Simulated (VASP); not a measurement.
# MnSe (F-43m) in VASP: single point with PBEsol+U

Aim: the single point of MnSe with PBEsol+U.

All numbers are computed with VASP 6.6.1; they aren't measurements. Logs are shortened: lines on timing, memory, paths and dates and some standing lists are left out, and cuts for length are marked.

### Step 1. The cell of the first run

It takes space group F-43m (No. 216, cubic). Conventional cell: a = 5.820 Å, b = 5.820 Å, c = 5.820 Å, α = 90.00°, β = 90.00°, γ = 90.00°. Within 3.3 Å of Mn (site symmetry -43m) lie 4 Se at 2.52 Å. Se (site symmetry -43m) has 4 Mn at 2.52 Å within 3.3 Å.

### Step 2. Single point, PBEsol+U, collinear spin, antiferromagnetic start

INCAR

```
  PREC = Accurate
  ENCUT = 520
  EDIFF = 1E-6
  ISMEAR = -1
  SIGMA = 0.05
  LREAL = False
  LASPH = True
  NELM = 150
  ALGO = Normal
  ISIF = 2
  LWAVE = False
  LCHARG = False
  ISPIN = 2
  MAGMOM = 4.77 -4.77 0 0
  LORBIT = 11
  LMAXMIX = 4
  LDAU = True
  LDAUTYPE = 2
  LDAUL = 2 -1
  LDAUU = 4 0
  LDAUJ = 0 0
  LDAUPRINT = 1
  GGA = PS
  NBANDS = 31
```

KPOINTS

```
Automatic mesh
0
Gamma
  8 4 8
```

POSCAR

```
MnSe
1.0
    0.0000000000      2.9100000000      2.9100000000
    5.8200000000      0.0000000000      5.8200000000
    5.8200000000      2.9100000000      2.9100000000
Mn Se
2 2
Direct
    0.0000000000      0.0000000000      0.0000000000
    0.0000000000      0.5000000000      0.0000000000
    0.2500000000      0.0000000000      0.2500000000
    0.2500000000      0.5000000000      0.2500000000
```

Potentials or basis: VASP PAW PBE potentials, release 64 (Mn_pv, Se).

The run is started by

```bash
> cat potpaw_PBE.64/Mn_pv/POTCAR potpaw_PBE.64/Se/POTCAR > POTCAR
> mpirun -np 1 vasp_std > vasp.out
```

OUTCAR:

```text
PREC = Accurate
   ENCUT = 520
   EDIFF = 1E-6
   ISMEAR = -1
   LREAL = False
   LASPH = True
   NELM = 150
   ISIF = 2
   ISPIN = 2
   LORBIT = 11
   GGA = PS

 ion  position               nearest neighbor table
   1  0.000  0.000  0.000-   3 2.52   4 2.52   4 2.52   3 2.52
   2  0.000  0.500  0.000-   4 2.52   3 2.52   3 2.52   4 2.52
   3  0.250  0.000  0.250-   1 2.52   1 2.52   2 2.52   2 2.52
   4  0.250  0.500  0.250-   2 2.52   1 2.52   2 2.52   1 2.52

  LATTYP: Found a simple tetragonal cell.
 ALAT       =     4.1153614665
 C/A-ratio  =     1.4142135624

  Lattice vectors:

 A1 = (   0.0000000000,  -2.9100000000,   2.9100000000)
 A2 = (   0.0000000000,  -2.9100000000,  -2.9100000000)
 A3 = (   5.8200000000,   0.0000000000,   0.0000000000)

Analysis of symmetry for initial positions (statically):
=====================================================================
 Subroutine PRICEL returns following result:

  LATTYP: Found a face centered cubic cell.
 ALAT       =     5.8200000000
[... 12 lines left out ...]
 Subroutine GETGRP returns: Found  8 space group operations
 (whereof  8 operations were pure point group operations)
 out of a pool of 16 trial point group operations.

The static configuration has the point symmetry D_2d.

Analysis of symmetry for dynamics (positions and initial velocities):
=====================================================================
 Subroutine PRICEL returns following result:

  LATTYP: Found a face centered cubic cell.
 ALAT       =     5.8200000000
[... 12 lines left out ...]
 Subroutine GETGRP returns: Found  8 space group operations
 (whereof  8 operations were pure point group operations)
 out of a pool of 16 trial point group operations.

The dynamic configuration has the point symmetry D_2d.

Analysis of structural, dynamic, and magnetic symmetry:
=====================================================================
 Subroutine PRICEL returns following result:

  LATTYP: Found a face centered cubic cell.
 ALAT       =     5.8200000000
[... 12 lines left out ...]
 Subroutine GETGRP returns: Found  8 space group operations
 (whereof  8 operations were pure point group operations)
 out of a pool of 16 trial point group operations.

The overall configuration has the point symmetry D_2d.

 Subroutine INISYM returns: Found  8 space group operations
 (whereof  8 operations are pure point group operations),
 and found     2 'primitive' translations

----------------------------------------------------------------------------------------

                                     Primitive cell

  volume of cell :      49.2843

  direct lattice vectors                    reciprocal lattice vectors
     2.910000000 -2.910000000  0.000000000     0.171821306 -0.171821306  0.171821306
     0.000000000 -2.910000000 -2.910000000    -0.171821306 -0.171821306 -0.171821306
     2.910000000  0.000000000 -2.910000000     0.171821306  0.171821306 -0.171821306

  length of vectors
     4.115361467  4.115361467  4.115361467     0.297603232  0.297603232  0.297603232

  position of ions in fractional coordinates (direct lattice)
     0.000000000  0.000000000  0.000000000
     0.250000000  0.250000000  0.250000000

  ion indices of the primitive-cell ions
   primitive index   ion index
                 1           1
                 2           3

----------------------------------------------------------------------------------------

 KPOINTS: Automatic mesh

Automatic generation of k-mesh.
 Grid dimensions read from file:
 generate k-points for:    8    4    8

 Generating k-lattice:

  Cartesian coordinates                     Fractional coordinates (reciprocal lattice)
    -0.021477663  0.021477663  0.021477663     0.125000000  0.000000000  0.000000000
     0.000000000 -0.042955326  0.042955326     0.000000000  0.250000000  0.000000000
     0.021477663  0.021477663 -0.021477663     0.000000000  0.000000000  0.125000000

  Length of vectors
     0.037200404  0.060748005  0.037200404

  Shift w.r.t. Gamma in fractional coordinates (k-lattice)
     0.000000000  0.000000000  0.000000000

 Subroutine IBZKPT returns following result:
 ===========================================

[... 72 lines left out ...]
 LDA+U is selected, type is set to LDAUTYPE =  2
   angular momentum for each species LDAUL =     2   -1
   U (eV)           for each species LDAUU =   4.0  0.0
   J (eV)           for each species LDAUJ =   0.0  0.0
   GGA     = PS    functional components
   LHFCALC =     F    Hartree Fock is set to
   AEXX    =    0.0000 exact exchange contribution
   IVDW    =     0    specifies the selected vdW correction
   LEPSILON=     F    determine dielectric tensor
   LRPA    =     F    only Hartree local field effects (RPA)
 spin polarized calculation
  energy-cutoff  :      520.00
  volume of cell :       98.57
 maximum number of plane-waves:      2701
   NGX = 15   NGY = 31   NGZ = 27

 number of electron      38.0000018 magnetization      -0.0000000

atom =   1  type =  1  l = 2

 onsite density matrix

spin component  1

  0.9342 -0.0000  0.0000 -0.0000  0.0000
 -0.0000  0.9313 -0.0000 -0.0000 -0.0000
  0.0000 -0.0000  0.9304 -0.0000 -0.0002
 -0.0000 -0.0000 -0.0000  0.9342  0.0000
  0.0000 -0.0000 -0.0002  0.0000  0.9307

spin component  2

  0.0666  0.0000 -0.0000  0.0000 -0.0000
  0.0000  0.0715  0.0000  0.0000 -0.0000
 -0.0000  0.0000  0.0216  0.0000  0.0011
  0.0000  0.0000  0.0000  0.0666 -0.0000
 -0.0000 -0.0000  0.0011 -0.0000  0.0204

 occupancies and eigenvectors

  o =  0.0197  v =  0.0000  0.0000  0.0000  0.0000  0.0000  0.0000 -0.0000 -0.5000  0.0000  0.8660      0.0000  0.0000  0.0000  0.0000  0.0000  0.0000  0.0000  0.0000  0.0000  0.0000
  o =  0.0222  v =  0.0000  0.0000  0.0000  0.0000  0.0000  0.0000 -0.0000 -0.8660  0.0000 -0.5000      0.0000  0.0000  0.0000  0.0000  0.0000  0.0000  0.0000  0.0000  0.0000  0.0000
  o =  0.0666  v =  0.0000  0.0000  0.0000  0.0000  0.0000  0.0000  0.0000 -0.0000 -1.0000 -0.0000      0.0000  0.0000  0.0000  0.0000  0.0000  0.0000  0.0000  0.0000  0.0000  0.0000
  o =  0.0666  v =  0.0000  0.0000  0.0000  0.0000  0.0000  1.0000  0.0000  0.0000  0.0000  0.0000      0.0000  0.0000  0.0000  0.0000  0.0000  0.0000  0.0000  0.0000  0.0000  0.0000
  o =  0.0715  v =  0.0000  0.0000  0.0000  0.0000  0.0000  0.0000  1.0000  0.0000  0.0000 -0.0000      0.0000  0.0000  0.0000  0.0000  0.0000  0.0000  0.0000  0.0000  0.0000  0.0000
  o =  0.9303  v =  0.0000  0.0000  0.8660  0.0000  0.5000  0.0000  0.0000  0.0000  0.0000  0.0000      0.0000  0.0000  0.0000  0.0000  0.0000  0.0000  0.0000  0.0000  0.0000  0.0000
  o =  0.9308  v =  0.0000 -0.0000 -0.5000 -0.0000  0.8660  0.0000  0.0000  0.0000  0.0000  0.0000      0.0000  0.0000  0.0000  0.0000  0.0000  0.0000  0.0000  0.0000  0.0000  0.0000
  o =  0.9313  v =  0.0000 -1.0000  0.0000  0.0000  0.0000  0.0000  0.0000  0.0000  0.0000  0.0000      0.0000  0.0000  0.0000  0.0000  0.0000  0.0000  0.0000  0.0000  0.0000  0.0000
  o =  0.9342  v =  1.0000  0.0000  0.0000  0.0000  0.0000  0.0000  0.0000  0.0000  0.0000  0.0000      0.0000  0.0000  0.0000  0.0000  0.0000  0.0000  0.0000  0.0000  0.0000  0.0000
  o =  0.9342  v =  0.0000  0.0000 -0.0000  1.0000 -0.0000  0.0000  0.0000  0.0000  0.0000  0.0000      0.0000  0.0000  0.0000  0.0000  0.0000  0.0000  0.0000  0.0000  0.0000  0.0000

atom =   2  type =  1  l = 2

 onsite density matrix

spin component  1

  0.0666 -0.0000  0.0000  0.0000  0.0000
 -0.0000  0.0715  0.0000  0.0000 -0.0000
  0.0000  0.0000  0.0216  0.0000  0.0011
  0.0000  0.0000  0.0000  0.0666  0.0000
  0.0000 -0.0000  0.0011  0.0000  0.0204

spin component  2

  0.9342  0.0000 -0.0000 -0.0000 -0.0000
  0.0000  0.9313 -0.0000 -0.0000 -0.0000
 -0.0000 -0.0000  0.9304 -0.0000 -0.0002
 -0.0000 -0.0000 -0.0000  0.9342 -0.0000
 -0.0000 -0.0000 -0.0002 -0.0000  0.9307

 occupancies and eigenvectors

  o =  0.0197  v =  0.0000 -0.0000 -0.5000 -0.0000  0.8660  0.0000  0.0000  0.0000  0.0000  0.0000      0.0000  0.0000  0.0000  0.0000  0.0000  0.0000  0.0000  0.0000  0.0000  0.0000
  o =  0.0222  v =  0.0000  0.0000  0.8660  0.0000  0.5000  0.0000  0.0000  0.0000  0.0000  0.0000      0.0000  0.0000  0.0000  0.0000  0.0000  0.0000  0.0000  0.0000  0.0000  0.0000
  o =  0.0666  v =  0.0000 -0.0000 -0.0000  1.0000 -0.0000  0.0000  0.0000  0.0000  0.0000  0.0000      0.0000  0.0000  0.0000  0.0000  0.0000  0.0000  0.0000  0.0000  0.0000  0.0000
  o =  0.0666  v =  1.0000  0.0000  0.0000  0.0000  0.0000  0.0000  0.0000  0.0000  0.0000  0.0000      0.0000  0.0000  0.0000  0.0000  0.0000  0.0000  0.0000  0.0000  0.0000  0.0000
  o =  0.0715  v =  0.0000  1.0000 -0.0000  0.0000 -0.0000  0.0000  0.0000  0.0000  0.0000  0.0000      0.0000  0.0000  0.0000  0.0000  0.0000  0.0000  0.0000  0.0000  0.0000  0.0000
  o =  0.9303  v =  0.0000  0.0000  0.0000  0.0000  0.0000  0.0000 -0.0000 -0.8660 -0.0000 -0.5000      0.0000  0.0000  0.0000  0.0000  0.0000  0.0000  0.0000  0.0000  0.0000  0.0000
  o =  0.9308  v =  0.0000  0.0000  0.0000  0.0000  0.0000  0.0000 -0.0000 -0.5000 -0.0000  0.8660      0.0000  0.0000  0.0000  0.0000  0.0000  0.0000  0.0000  0.0000  0.0000  0.0000
  o =  0.9313  v =  0.0000  0.0000  0.0000  0.0000  0.0000  0.0000 -1.0000  0.0000 -0.0000  0.0000      0.0000  0.0000  0.0000  0.0000  0.0000  0.0000  0.0000  0.0000  0.0000  0.0000
  o =  0.9342  v =  0.0000  0.0000  0.0000  0.0000  0.0000  1.0000  0.0000  0.0000  0.0000  0.0000      0.0000  0.0000  0.0000  0.0000  0.0000  0.0000  0.0000  0.0000  0.0000  0.0000
  o =  0.9342  v =  0.0000  0.0000  0.0000  0.0000  0.0000  0.0000  0.0000  0.0000 -1.0000  0.0000      0.0000  0.0000  0.0000  0.0000  0.0000  0.0000  0.0000  0.0000  0.0000  0.0000

 number of electron      38.0000018 magnetization       0.0000000

 Free energy of the ion-electron system (eV)
  ---------------------------------------------------
  ext. energy  EPLUGINS =         0.00000000
  ---------------------------------------------------
  free energy    TOTEN  =       -25.54489630 eV

  energy without entropy =      -25.54489630  energy(sigma->0) =      -25.54489630

 E-fermi :   3.6728     XC(G=0):  -9.3077

 val. band max:        2.4577626404   @ k =   0.0000   0.0000   0.0000
 cond. band min:       4.6891592727   @ k =   0.0000   0.0000   0.0000
 fundamental gap:      2.2313966323
 Fermi energy:         3.6727923177

 spin component 1

 k-point     1 :       0.0000    0.0000    0.0000
  band No.  band energies     occupation
      1     -47.1125      1.00000
      2     -47.1036      1.00000
      3     -47.1036      1.00000
      4     -42.3882      1.00000
      5     -42.3882      1.00000
      6     -42.3856      1.00000
[... 1625 lines left out ...]
     30      11.0638      0.00000
     31      12.0326      0.00000

 [... further k-points ...]

------------------------ aborting loop because EDIFF is reached ----------------------------------------

  FORCE on cell =-STRESS in cart. coord.  units (eV):
  Direction    XX          YY          ZZ          XY          YZ          ZX
  --------------------------------------------------------------------------------------
  -------------------------------------------------------------------------------------
  Total        1.2694694      1.4799311      1.4799311     -0.0000000     -0.0000000      0.0000000
  in kB       20.6344966     24.0554296     24.0554296     -0.0000000     -0.0000000      0.0000000
  external PRESSURE =      22.9151186 kB  Pullay stress =       0.0000000 kB

 VOLUME and BASIS-vectors are now :
 -----------------------------------------------------------------------------
  energy-cutoff  :      520.00
  volume of cell :       98.57
      direct lattice vectors                 reciprocal lattice vectors
     0.000000000  2.910000000  2.910000000    -0.171821306  0.171821306  0.171821306
     5.820000000  0.000000000  5.820000000     0.000000000 -0.171821306  0.171821306
     5.820000000  2.910000000  2.910000000     0.171821306  0.171821306 -0.171821306

 POSITION                                       TOTAL-FORCE (eV/Angst)
 -----------------------------------------------------------------------------------
      0.00000      0.00000      0.00000         0.000000     -0.000000      0.000000
      2.91000      0.00000      2.91000        -0.000000     -0.000000     -0.000000
      1.45500      1.45500      1.45500         0.000000      0.000000      0.000000
      4.36500      1.45500      4.36500         0.000000      0.000000     -0.000000
 -----------------------------------------------------------------------------------
    total drift:                               -0.000008      0.000003      0.000003

  FREE ENERGIE OF THE ION-ELECTRON SYSTEM (eV)
  ---------------------------------------------------
  free  energy   TOTEN  =       -25.5448963006 eV

  energy  without entropy=      -25.5448963006  energy(sigma->0) =      -25.54489630

 total charge

# of ion       s       p       d       tot
------------------------------------------
    1        0.273   6.211   4.889  11.373
    2        0.273   6.211   4.889  11.373
    3        1.431   2.486   0.026   3.943
    4        1.431   2.486   0.026   3.943
--------------------------------------------------
tot          3.409  17.395   9.830  30.633

 magnetization (x)

# of ion       s       p       d       tot
------------------------------------------
    1        0.034   0.046   4.405   4.485
    2       -0.034  -0.046  -4.405  -4.485
    3        0.000   0.000   0.000   0.000
    4        0.000   0.000   0.000   0.000
--------------------------------------------------
tot          0.000   0.000   0.000   0.000
```

It took 6 min on 1 thread of Intel Xeon Platinum 8259CL at 2.50GHz (Skylake/Cascade Lake), shared host; peak memory 0.5 GiB.

What came out:

| Item | Value |
| --- | --- |
| Free energy | -25.5449 eV |
| Pressure | 2.3 GPa |
| Band gap on the k mesh | 2.23 eV |
| Net moment | 0.00 μB per cell |
| Site moments | Mn +4.49, -4.49; Se +0.00 μB |
| Valence electrons inside the program's atomic spheres | Mn 11.37; Se 3.94 |

Eigenvalues of the final occupation matrices:
```
    site  spin  trace               eigenvalues
site 1 d     1   4.66  0.93 0.93 0.93 0.93 0.93
site 1 d     2   0.25  0.02 0.02 0.07 0.07 0.07
site 2 d     1   0.25  0.02 0.02 0.07 0.07 0.07
site 2 d     2   4.66  0.93 0.93 0.93 0.93 0.93
```

Caveat: the antiferromagnetic order is the one typed at the start, and another may lie lower; the PAW data sets were made with another functional, which shifts forces and pressure a little.
